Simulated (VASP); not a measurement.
Energy against volume of EuO (rock salt). Level of theory: optB86b-vdW, VASP's PBE PAW potentials (set 64) (plane waves; VASP 6.6.1).

The 4f electrons are frozen in the core of the lanthanide potential, so 4f levels, which can set the real gap, and their magnetism are missing.

| V (Å³/atom) | E (eV/atom) |
|---|---|
| 14.114 | -4.76722 |
| 14.565 | -4.78533 |
| 15.015 | -4.79114 |
| 15.465 | -4.78655 |
| 15.916 | -4.77321 |

Q: Fit a third-order Birch-Murnaghan equation of state.

A: 
- volume per atom = 15.03 Å³/atom
- bulk modulus = 122 GPa
- pressure derivative of the bulk modulus = 4.65
- lattice constant a = 4.936 Å

Measured: a 5.127 Å at 10 K (computed value off by -3.7 %), as given by Steeneken et al., (2012), arXiv:1203.6771. The calculation is for a static lattice, while the measured a holds thermal and zero-point effects, which are part of the difference.

The compound is EuO in the rock salt structure. It was relaxed first, which changed the volume by -11 %.
